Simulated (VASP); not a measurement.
AlZnH4O2F5, 26 atoms in the cell. It takes space group Imma (No. 74, orthorhombic). Conventional cell: a = 7.277 Å, b = 10.547 Å, c = 6.416 Å, α = 90.00°, β = 90.00°, γ = 90.00°. Al (site symmetry 2/m) has 6 F at 1.82 to 1.86 Å as nearest neighbours. Around Zn (site symmetry 2/m) lie 2 O at 2.02 Å and 4 F at 2.10 Å. H (site symmetry 1) has 1 O at 0.98 Å as nearest neighbours. O (site symmetry m) has 2 H at 0.98 Å as nearest neighbours. Around F (site symmetry 1) lie 1 H at 1.75 Å and 1 Al at 1.82 Å. F (site symmetry mm2) has 2 Al at 1.86 Å as nearest neighbours. The cell comes from a database or a generator and needn't be the stable form of this composition.

| Item | Value |
| --- | --- |
| Program | VASP 6.6.1 |
| Task | single point |
| Functional | PBE |
| Dispersion | D3(BJ) |
| Potentials or basis | VASP PAW PBE potentials, release 64 (Al, Zn, H, O, F) |
| Cutoff | 520 eV |
| k mesh | 4 × 4 × 4 |
| Occupations | gaussian, width 0.02 eV |
| Spin | no spin polarisation |
| Dipole correction | no |
| Further INCAR settings | LREAL = Auto; ALGO = Fast; EDIFF = 1e-07; NBANDS = 85 |

Potentials or basis: VASP PAW PBE potentials, release 64 (Al, Zn, H, O, F).

Command:

```bash
$ cat potpaw_PBE.64/Al/POTCAR potpaw_PBE.64/Zn/POTCAR potpaw_PBE.64/H/POTCAR potpaw_PBE.64/O/POTCAR potpaw_PBE.64/F/POTCAR > POTCAR
$ mpirun -np 1 vasp_std > vasp.out
```

Hardware: 1 thread of Intel(R) Xeon(R) 6975P-C (Granite Rapids) (shared host).

Problem. How long does it take, and how much memory?

Solution. It took 6.7 min on 1 thread of Intel(R) Xeon(R) 6975P-C (Granite Rapids) (shared host), peak memory 0.54 GiB. Counts: scf iterations 20, k points 18.
